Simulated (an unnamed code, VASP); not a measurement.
Given: the input of a run of VASP 6.6.1 on Ca2CuS2O2.

File INCAR:

```
PREC = Accurate
ENCUT = 520
EDIFF = 1E-7
ISMEAR = -1
SIGMA = 0.05
LREAL = False
LASPH = True
NELM = 100
ALGO = Normal
ISIF = 2
LWAVE = False
LCHARG = False
GGA = PE
NBANDS = 36
```

The input KPOINTS:

```
Automatic mesh
0
Gamma
  7 7 4
```

Contents of POSCAR:

```
Ca2CuS2O2
1.0
    3.8624990000      0.0000000000      0.0000000000
    0.0000000000      3.8624990000      0.0000000000
    0.0000000000      0.0000000000      7.7454740000
Cu Ca S O
1 2 2 2
Direct
   -0.0080150000     -0.0108010000      0.5055410000
    0.4992990000      0.4983390000      0.2845860000
    0.4962160000      0.5038300000      0.7104220000
   -0.0093550000      0.0163560000      0.1387130000
   -0.0071370000     -0.0128320000      0.8633500000
    0.4969290000     -0.0110930000      0.5009070000
    0.0023260000      0.4927050000      0.4956780000
```

Potentials or basis: VASP PAW PBE potentials, release 64 (Cu, Ca_sv, S, O).

Launch:

```console
$ cat potpaw_PBE.64/Cu/POTCAR potpaw_PBE.64/Ca_sv/POTCAR potpaw_PBE.64/S/POTCAR potpaw_PBE.64/O/POTCAR > POTCAR
$ mpirun -np 1 vasp_std > vasp.out
```

Problem. Translate it to the unnamed code. Potentials there: unnamed-code PAW.

Solution. As run (the cutoff follows the program's own potentials):

The input input.yaml:

```yaml
crystal:
  lattice:
    - [3.862499, 0.0, 0.0]
    - [0.0, 3.862499, 0.0]
    - [0.0, 0.0, 7.745474]
  atoms:
    - { symbol: Cu, position: [-0.008015, -0.010801, 0.505541] }
    - { symbol: Ca, position: [0.499299, 0.498339, 0.284586] }
    - { symbol: Ca, position: [0.496216, 0.50383, 0.710422] }
    - { symbol: S, position: [-0.009355, 0.016356, 0.138713] }
    - { symbol: S, position: [-0.007137, -0.012832, 0.86335] }
    - { symbol: O, position: [0.496929, -0.011093, 0.500907] }
    - { symbol: O, position: [0.002326, 0.492705, 0.495678] }
hamiltonian:
  xc: pbe
  pseudopotentials: { kind: paw }
kpoints:
  mp_grid: { grid: [7, 7, 4] }
scf:
  occupations: { method: fermi_dirac, width: 0.05 }
output:
  forces: true
  stress: true
  eigenvalues: true
```

Potentials or basis: unnamed-code PAW.

The run is started by

```console
$ dft run input.yaml --threads 4 --pin off --max-ram 10240MiB --backend cpu --events-out ev --progress --plain --runs-dir out
```

Both were run:

|  | VASP | unnamed code | unnamed code less VASP |
| --- | --- | --- | --- |
| gap on the k mesh at the Fermi level (eV) | none | none | - |
| pressure (GPa) | 0.1 | -0.2 | -0.23 |
| largest component of the traceless stress (GPa) | 0.53 | 0.22 | -0.312 |
| rms of the force components (eV/Å) | 0.212 | 0.217 | +0.0051 |

Atom by atom the forces differ by 0.035 eV/Å (rms over components). A gap of «none» marks a metal or a gap that the smearing closes. The two sets of potentials don't hold the same shells in valence.

Caveats: an odd number of electrons without spin polarisation forces a metal; a magnetic or distorted state may lie lower; the run has no spin polarisation; semilocal functionals often make such compounds metallic where correlation or magnetic order opens a gap, which also shifts bond lengths.

How long it took:

- unnamed code: 8.3 s of wall time on 4 threads of an Intel Xeon 6975P-C (Granite Rapids), started by `dft run input.yaml --threads 4 --pin off --max-ram 10240MiB --backend cpu --events-out ev --progress --plain --runs-dir out`.

Each run was timed once on a shared host, so it is rough. A time includes anything else that the run computed. The unnamed code was a development build.
